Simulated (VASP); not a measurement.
# MnS: magnetic orders, part 2 of 3

Aim: compare collinear orders of MnS. The start is a computed cell from the Materials Project.

VASP 6.6.1, plane waves and PAW; the level of theory is named at each step.

Still holding for the runs below: The magnetic state follows from one typed start and may not be the lowest.

So far, largest spin moment in the PAW sphere (μB): step 2 (magnetic order, start order fm, signs ++++) 4.46.

### Step 3. Magnetic order, start order AFM 1, signs +--+

This step: r2SCAN, spin-polarised, from moments of both signs; plane waves and PAW (Mn_pv, S) (VASP 6.6.1).

File INCAR:

```
SYSTEM = MnS
PREC = Accurate
ENCUT = 350
EDIFF = 1E-06
NELM = 150
ISMEAR = 0
SIGMA = 0.05
LREAL = .FALSE.
ALGO = Normal
METAGGA = R2SCAN
LASPH = .TRUE.
NBANDS = 52
ISPIN = 2
MAGMOM = 4 -4 -4 4 0 0 0 0
LMAXMIX = 4
LORBIT = 11
LWAVE = .FALSE.
LCHARG = .TRUE.
AMIX = 0.2
BMIX = 1E-04
AMIX_MAG = 0.8
BMIX_MAG = 1E-04
```

File POSCAR:

```
MnS
1.0
    3.6599920276      2.1130973824      5.9418405554
   -3.6599920276      2.1130973824      5.9418405554
    0.0000000000     -2.1130973823      2.9709202777
Mn S
4 4
Direct
    0.0000000000      0.0000000000      0.0000000000
    0.0000000000      0.5000000000      0.0000000000
    0.5000000000      0.0000000000      0.0000000000
    0.5000000000      0.5000000000      0.0000000000
    0.2500000000      0.2500000000      0.5000000000
    0.2500000000      0.7500000000      0.5000000000
    0.7500000000      0.2500000000      0.5000000000
    0.7500000000      0.7500000000      0.5000000000
```

File KPOINTS:

```
Automatic mesh
0
Gamma
3 3 6
0 0 0
```

Potentials, in the order of the species: Mn_pv and S (PBE family, release 64).

Run with:

```sh
$ mpirun -np 1 vasp_std
```

The program printed:

```text
[banner, memory and clock lines left out]
running    1 mpi-ranks, on    1 nodes
 distrk:  each k-point on    1 cores,    1 groups
 distr:  one band on    1 cores,    1 groups

 POSCAR found type information on POSCAR MnS
 POSCAR found :  2 types and       8 ions
 [... a notice as in an earlier step ...]

 LDA part: xc-table for (None), standard interpolation
 [... a notice as in an earlier step ...]

 POSCAR, INCAR and KPOINTS ok, starting setup
 FFT: planning ... GRIDC
 FFT: planning ... GRID_SOFT
 FFT: planning ... GRID
 WAVECAR not read
 entering main loop
       N       E                     dE             d eps       ncg     rms          rms(c)
DAV:   1     0.713706275723E+03    0.71371E+03   -0.33946E+04  4776   0.126E+03
DAV:   2    -0.389138172753E+02   -0.75262E+03   -0.71444E+03  4248   0.408E+02
DAV:   3    -0.113855154252E+03   -0.74941E+02   -0.72515E+02  5092   0.132E+02
DAV:   4    -0.116904956713E+03   -0.30498E+01   -0.30233E+01  5008   0.248E+01
DAV:   5    -0.116969794257E+03   -0.64838E-01   -0.64751E-01  5044   0.419E+00    0.238E+01
DAV:   6    -0.991714588883E+02    0.17798E+02   -0.28966E+01  4760   0.367E+01    0.258E+01
DAV:   7    -0.995399010673E+02   -0.36844E+00   -0.28885E+00  5008   0.820E+00    0.213E+01
DAV:   8    -0.996063199114E+02   -0.66419E-01   -0.51407E-01  4756   0.380E+00    0.138E+01
DAV:   9    -0.996150542028E+02   -0.87343E-02   -0.46518E-01  4568   0.327E+00    0.330E+00
DAV:  10    -0.996216710601E+02   -0.66169E-02   -0.41077E-02  4408   0.153E+00    0.120E+00
DAV:  11    -0.996130198806E+02    0.86512E-02   -0.22753E-02  4640   0.558E-01    0.462E-01
DAV:  12    -0.996133025017E+02   -0.28262E-03   -0.47896E-03  4804   0.429E-01    0.182E-01
DAV:  13    -0.996137107168E+02   -0.40822E-03   -0.19977E-04  4680   0.899E-02    0.132E-01
DAV:  14    -0.996139491773E+02   -0.23846E-03   -0.23708E-04  4492   0.642E-02    0.719E-02
DAV:  15    -0.996141376826E+02   -0.18851E-03   -0.18234E-05  4512   0.274E-02    0.137E-02
DAV:  16    -0.996141375534E+02    0.12919E-06   -0.56233E-06  4096   0.159E-02
   1 F= -.99614138E+02 E0= -.99614111E+02  d E =-.525200E-04  mag=    -0.0000
```

Run time: 4.9 min. Hardware: 1 MPI rank of Intel Xeon 6975P-C (Granite Rapids), shared host; peak memory 0.33 GiB.

From OUTCAR (step 3):

```text
The static configuration has the point symmetry C_2h.

 Found     20 irreducible k-points:

   NELECT =      76.0000    total number of electrons

 E-fermi :   7.1310

 spin component 1
 k-point     1 :       0.0000    0.0000    0.0000
  band No.  band energies     occupation
    ...
     34       5.0004      1.00000
     35       5.0020      1.00000
     36       5.0538      1.00000
     37       6.7585      1.00000
     38       7.0358      0.99646
     39       7.2400      0.00103
     40       8.1959      0.00000
     41       8.3068      0.00000
     42       8.6521      0.00000
     43       8.6629      0.00000
    ...

 k-point     2 :       0.3333    0.0000   -0.0000
  band No.  band energies     occupation
    ...
     34       4.1455      1.00000
     35       5.2549      1.00000
     36       5.3864      1.00000
     37       6.1600      1.00000
     38       6.2769      1.00000
     39       7.7889      0.00000
     40       8.6381      0.00000
     41       8.7153      0.00000
     42       8.7326      0.00000
     43       8.8738      0.00000
    ...

 k-point     3 :       0.3333    0.3333   -0.0000
  band No.  band energies     occupation
    ...
     34       4.8034      1.00000
     35       4.8357      1.00000
     36       4.9224      1.00000
     37       4.9595      1.00000
     38       6.8770      1.00000
     39       7.2292      0.00275
     40       8.1914      0.00000
     41       8.9145      0.00000
     42       9.0391      0.00000
     43       9.0467      0.00000
    ...

 k-point     4 :      -0.3333    0.3333    0.0000
  band No.  band energies     occupation
    ...
     34       4.5619      1.00000
     35       4.5677      1.00000
     36       4.8223      1.00000
     37       5.9882      1.00000
     38       6.3363      1.00000
     39       7.7888      0.00000
     40       8.6481      0.00000
     41       8.7419      0.00000
     42       8.7469      0.00000
     43       8.7994      0.00000
    ...

  Total        1.1973013      1.2799980      1.6435552      0.0000000      0.0327352      0.0000000
  in kB       13.9146446     14.8757197     19.1008621      0.0000000      0.3804377      0.0000000
  external PRESSURE =      15.9637421 kB  Pullay stress =       0.0000000 kB

 POSITION                                       TOTAL-FORCE (eV/Angst)
 -----------------------------------------------------------------------------------
      0.00000      0.00000      0.00000         0.000000      0.000000      0.000000
     -1.83000      1.05655      2.97092        -0.000000      0.000000     -0.000000
      1.83000      1.05655      2.97092        -0.000000     -0.000000      0.000000
      0.00000      2.11310      5.94184        -0.000000     -0.000000     -0.000000
      0.00000      0.00000      4.45638        -0.000000     -0.000000      0.000000
     -1.83000      1.05655      7.42730        -0.000000     -0.000000      0.000000
      1.83000      1.05655      7.42730        -0.000000     -0.000000      0.000000
      0.00000      2.11310     10.39822         0.000000     -0.000000      0.000000
 -----------------------------------------------------------------------------------
    total drift:                               -0.000000     -0.000000      0.000000

  FREE ENERGIE OF THE ION-ELECTRON SYSTEM (eV)
  ---------------------------------------------------
  free  energy   TOTEN  =       -99.6141375534 eV

  energy  without entropy=      -99.6140850335  energy(sigma->0) =      -99.61411129

 total charge
# of ion       s       p       d       tot
------------------------------------------
    1        0.225   6.169   4.902  11.296
    2        0.225   6.169   4.902  11.296
    3        0.225   6.169   4.902  11.296
    4        0.225   6.169   4.902  11.296
    5        1.309   2.487   0.000   3.796
    6        1.309   2.487   0.000   3.796
    7        1.309   2.487   0.000   3.796
    8        1.309   2.487   0.000   3.796
--------------------------------------------------
tot          6.136  34.623  19.610  60.369

 magnetization (x)
# of ion       s       p       d       tot
------------------------------------------
    1        0.040   0.037   4.371   4.449
    2       -0.040  -0.037  -4.371  -4.449
    3       -0.040  -0.037  -4.371  -4.449
    4        0.040   0.037   4.371   4.449
    5       -0.010  -0.039   0.000  -0.049
    6        0.010   0.039   0.000   0.049
    7        0.010   0.039   0.000   0.049
    8       -0.010  -0.039   0.000  -0.049
--------------------------------------------------
tot          0.000   0.000   0.000   0.000

[... 8 parts as in an earlier step ...]

[... 4 further parts left out ...]
```

The gap is read on the k-mesh alone, so it is an upper bound where the band edges lie off the mesh.

A gap read on the k-mesh alone can miss the band edges.

Numbers from this step:

* electronic cycles: 16
* free energy (TOTEN): -99.6141 eV
* Fermi energy: 7.131 eV
* metallic: no
* gap on the k-mesh: 0.1934 eV
* least direct gap on the k-mesh: 0.2042 eV

Spin moment in the PAW sphere by atom:

```csv
atom,spin moment in the PAW sphere (μB)
Mn1,4.45
Mn2,-4.45
Mn3,-4.45
Mn4,4.45
S5,-0.05
S6,0.05
S7,0.05
S8,-0.05
```

Spin density in the ab plane at fractional z = 0.000, with atoms of Mn within 0.2 Å of it.

Ten even steps from '0' (-6.1 e/Å³) to '9' (6.2 e/Å³), each cell a mean:
```
97554444420244444557
66554444443344444455
55554444444444444445
45544444444444444444
44444444444444444444
44444444444444444444
44444445555444444444
44444455555544444444
24444455677554444432
02444445699755444430
02444445579755444442
33444444556655444444
44444444455555444444
44444444444554444444
44444444444444444444
44444444444444444444
54444444444444444555
55444444444444445555
65544444322444445567
96554444300244444569
```
Columns run along a (7.3 Å), rows up along b (7.3 Å). Atoms in or near the plane, at fractional coordinates: Mn at (0.00, 0.00), Mn at (0.00, 0.50), Mn at (0.50, 0.00), Mn at (0.50, 0.50).

Valence density in the ab plane at fractional z = 0.000, with atoms of Mn within 0.2 Å of it. It is the smooth field of the valence electrons, not physical close to the nuclei.

Values in e/Å³, 11 rows by 16 columns, each cell a mean:
```
 9  5  1  0  0  0  0  4  9  5  1  0  0  0  0  4
 0  1  0  0  0  0  0  0  0  1  0  0  0  0  0  0
 0  0  0  0  0  0  0  0  0  0  0  0  0  0  0  0
 0  0  0  0  0  0  0  0  0  0  0  0  0  0  0  0
 4  1  0  0  0  0  2  6  4  1  0  0  0  0  2  6
14  5  0  0  0  0  1  9 14  5  0  0  0  0  1  9
 3  2  0  0  0  0  0  1  3  2  0  0  0  0  0  1
 0  0  0  0  0  0  0  0  0  0  0  0  0  0  0  0
 0  0  0  0  0  0  0  0  0  0  0  0  0  0  0  0
 1  0  0  0  0  0  1  2  1  0  0  0  0  0  1  2
11  3  0  0  0  0  2 11 11  2  0  0  0  0  2 11
```
Columns run along a (7.3 Å), rows up along b (7.3 Å). Atoms in or near the plane, at fractional coordinates: Mn at (0.00, 0.00), Mn at (0.00, 0.50), Mn at (0.50, 0.00), Mn at (0.50, 0.50).

The largest moment at the end is 4.45 μB, and the moments of the cell sum to 0.00 μB.

### Step 4. Magnetic order, start order AFM 2, signs ++--

Edit INCAR of step 3 so:

```diff
@@ -13,3 +13,3 @@
 ISPIN = 2
-MAGMOM = 4 -4 -4 4 0 0 0 0
+MAGMOM = 4 4 -4 -4 0 0 0 0
 LMAXMIX = 4
@@ -17,3 +17,3 @@
 LWAVE = .FALSE.
-LCHARG = .TRUE.
+LCHARG = .FALSE.
 AMIX = 0.2
```

POSCAR is that of step 3.

KPOINTS is that of step 3.

Run with:

```sh
$ mpirun -np 1 vasp_std
```

The program printed:

```text
[... set-up lines as in an earlier step ...]
 entering main loop
       N       E                     dE             d eps       ncg     rms          rms(c)
DAV:   1     0.710569560991E+03    0.71057E+03   -0.33949E+04  6664   0.125E+03
DAV:   2    -0.384122819985E+02   -0.74898E+03   -0.71094E+03  5984   0.407E+02
DAV:   3    -0.113676431518E+03   -0.75264E+02   -0.72751E+02  7200   0.132E+02
DAV:   4    -0.116844256701E+03   -0.31678E+01   -0.31474E+01  6924   0.252E+01
[...]
DAV:  19    -0.999858425925E+02   -0.17267E-05   -0.57246E-08  3120   0.127E-03    0.161E-03
DAV:  20    -0.999858397756E+02    0.28169E-05   -0.30556E-08  3060   0.823E-04    0.323E-04
DAV:  21    -0.999858394126E+02    0.36300E-06   -0.74948E-09  2984   0.406E-04
   1 F= -.99985839E+02 E0= -.99985839E+02  d E =-.100993E-17  mag=    -0.0000
```

Run time: 8.4 min. Hardware: 1 MPI rank; peak memory 0.37 GiB.

From OUTCAR (step 4):

```text
  Total       -0.4855838     -0.2863057      0.1992663     -0.1725799     -0.0797116     -0.1380667
  in kB       -5.6432960     -3.3273513      2.3158074     -2.0056670     -0.9263826     -1.6045657
  external PRESSURE =      -2.2182800 kB  Pullay stress =       0.0000000 kB

 POSITION                                       TOTAL-FORCE (eV/Angst)
 -----------------------------------------------------------------------------------
      0.00000      0.00000      0.00000         0.000000      0.000000      0.000000
     -1.83000      1.05655      2.97092         0.000000     -0.000000      0.000000
      1.83000      1.05655      2.97092        -0.000000      0.000000     -0.000000
      0.00000      2.11310      5.94184         0.000000     -0.000000      0.000000
      0.00000      0.00000      4.45638         0.000000     -0.000000     -0.000000
     -1.83000      1.05655      7.42730        -0.000000     -0.000000     -0.000000
      1.83000      1.05655      7.42730        -0.000000     -0.000000     -0.000000
      0.00000      2.11310     10.39822         0.000000     -0.000000     -0.000000
 -----------------------------------------------------------------------------------
    total drift:                               -0.000000     -0.000000      0.000000

  FREE ENERGIE OF THE ION-ELECTRON SYSTEM (eV)
  ---------------------------------------------------
  free  energy   TOTEN  =       -99.9858394126 eV

  energy  without entropy=      -99.9858394126  energy(sigma->0) =      -99.98583941

 magnetization (x)
# of ion       s       p       d       tot
------------------------------------------
    1        0.016   0.015   4.312   4.343
    2        0.016   0.015   4.312   4.343
    3       -0.016  -0.015  -4.312  -4.343
    4       -0.016  -0.015  -4.312  -4.343
    5        0.000   0.000   0.000   0.000
    6        0.000   0.000   0.000   0.000
    7        0.000   0.000   0.000   0.000
    8        0.000   0.000   0.000   0.000
--------------------------------------------------
tot          0.000   0.000   0.000   0.000

[... 1 part as in an earlier step ...]

[... 2 further parts left out ...]
[key lines of the parts left out:]
E-fermi :   6.3430
```

The largest moment at the end is 4.34 μB, and the moments of the cell sum to 0.00 μB.

### Step 5. Magnetic order, start order ferri 3, signs +++-

Edit INCAR of step 4 so:

```diff
@@ -13,3 +13,3 @@
 ISPIN = 2
-MAGMOM = 4 4 -4 -4 0 0 0 0
+MAGMOM = 4 4 4 -4 0 0 0 0
 LMAXMIX = 4
```

POSCAR is that of step 4.

KPOINTS is that of step 4.

Run with:

```sh
$ mpirun -np 1 vasp_std
```

The program printed:

```text
[... set-up lines as in an earlier step ...]
 entering main loop
       N       E                     dE             d eps       ncg     rms          rms(c)
DAV:   1     0.714446961568E+03    0.71445E+03   -0.34030E+04  4776   0.126E+03
DAV:   2    -0.387090175703E+02   -0.75316E+03   -0.71505E+03  4248   0.407E+02
DAV:   3    -0.113622681618E+03   -0.74914E+02   -0.72324E+02  5092   0.131E+02
DAV:   4    -0.116737805665E+03   -0.31151E+01   -0.30935E+01  4988   0.251E+01
[...]
DAV:  17    -0.997703147254E+02    0.12385E-04   -0.26608E-06  3948   0.821E-03    0.403E-03
DAV:  18    -0.997703124031E+02    0.23223E-05   -0.36800E-07  2252   0.298E-03    0.254E-03
DAV:  19    -0.997703118186E+02    0.58453E-06   -0.93054E-08  2248   0.154E-03
   1 F= -.99770312E+02 E0= -.99770134E+02  d E =-.354671E-03  mag=     9.9939
```

Elapsed: 5.7 min, on 1 MPI rank; peak memory 0.34 GiB.

OUTCAR, selected parts (step 5):

```text
  Total        0.5954458      0.6910837      1.1455581      0.0000000     -0.0514894      0.0000000
  in kB        6.9200766      8.0315488     13.3133022      0.0000000     -0.5983926      0.0000000
  external PRESSURE =       9.4216425 kB  Pullay stress =       0.0000000 kB

 POSITION                                       TOTAL-FORCE (eV/Angst)
 -----------------------------------------------------------------------------------
      0.00000      0.00000      0.00000        -0.000000     -0.000000     -0.000000
     -1.83000      1.05655      2.97092        -0.000000     -0.000000     -0.000000
      1.83000      1.05655      2.97092        -0.000000     -0.000000     -0.000000
      0.00000      2.11310      5.94184         0.000000     -0.000000     -0.000000
      0.00000      0.00000      4.45638         0.000000     -0.003334     -0.004369
     -1.83000      1.05655      7.42730         0.032319     -0.000000     -0.000000
      1.83000      1.05655      7.42730        -0.032319     -0.000000     -0.000000
      0.00000      2.11310     10.39822         0.000000      0.003334      0.004369
 -----------------------------------------------------------------------------------
    total drift:                               -0.000000     -0.000000      0.000000

  FREE ENERGIE OF THE ION-ELECTRON SYSTEM (eV)
  ---------------------------------------------------
  free  energy   TOTEN  =       -99.7703118186 eV

  energy  without entropy=      -99.7699571471  energy(sigma->0) =      -99.77013448

 magnetization (x)
# of ion       s       p       d       tot
------------------------------------------
    1        0.022   0.015   4.325   4.363
    2        0.046   0.038   4.387   4.471
    3        0.046   0.038   4.387   4.471
    4       -0.011  -0.014  -4.287  -4.311
    5        0.020   0.077   0.000   0.097
    6        0.010   0.038   0.000   0.048
    7        0.010   0.038   0.000   0.048
    8        0.020   0.077   0.000   0.097
--------------------------------------------------
tot          0.165   0.307   8.813   9.285

[... 2 parts as in an earlier step ...]

[... 1 further part left out ...]
[key lines of the parts left out:]
E-fermi :   7.0486
```

The gap is under twice the smearing width, so the edge states are partly filled and the run can't tell a small gap from a semimetal.

Spin moment in the PAW sphere by atom:

```csv
atom,spin moment in the PAW sphere (μB)
Mn1,4.36
Mn2,4.47
Mn3,4.47
Mn4,-4.31
S5,0.10
S6,0.05
S7,0.05
S8,0.10
```

The largest moment at the end is 4.47 μB, and the moments of the cell sum to 9.99 μB.

### Step 6. The series together

Times are for 1 MPI rank of Intel Xeon 6975P-C (Granite Rapids), shared host. The runs compared:

```csv
no.,start order,energy at zero smearing less the lowest (eV),"moment of the cell, from the last line of the log (μB)",time,memory (GiB)
1,fm,0.4908,19.70,6.6 min,0.33
2,afm 1,0.3717,0,4.9 min,0.33
3,afm 2,0,0,8.4 min,0.37
4,ferri 3,0.2157,9.994,5.7 min,0.34
```

(Continued in part 3 of 3.)

[Lines on the potential files, build, host, timing and source positions are cut from VASP's logs without a mark.]

[Logs are printed without paths, hosts, clocks, repeated set-up lines and the standing remarks that a program may print on its own settings, such as how far it seeks lower states.]

[Hosts, paths, dates, database ids (printed as entryN), source tags and the programs' standing remarks are cut or masked in the printed files.]

[Runs that stopped without an error message from VASP are left out.]

[In band tables of VASP the shares of atoms and orbitals are scaled to a sum of 1 inside the atoms' spheres.]
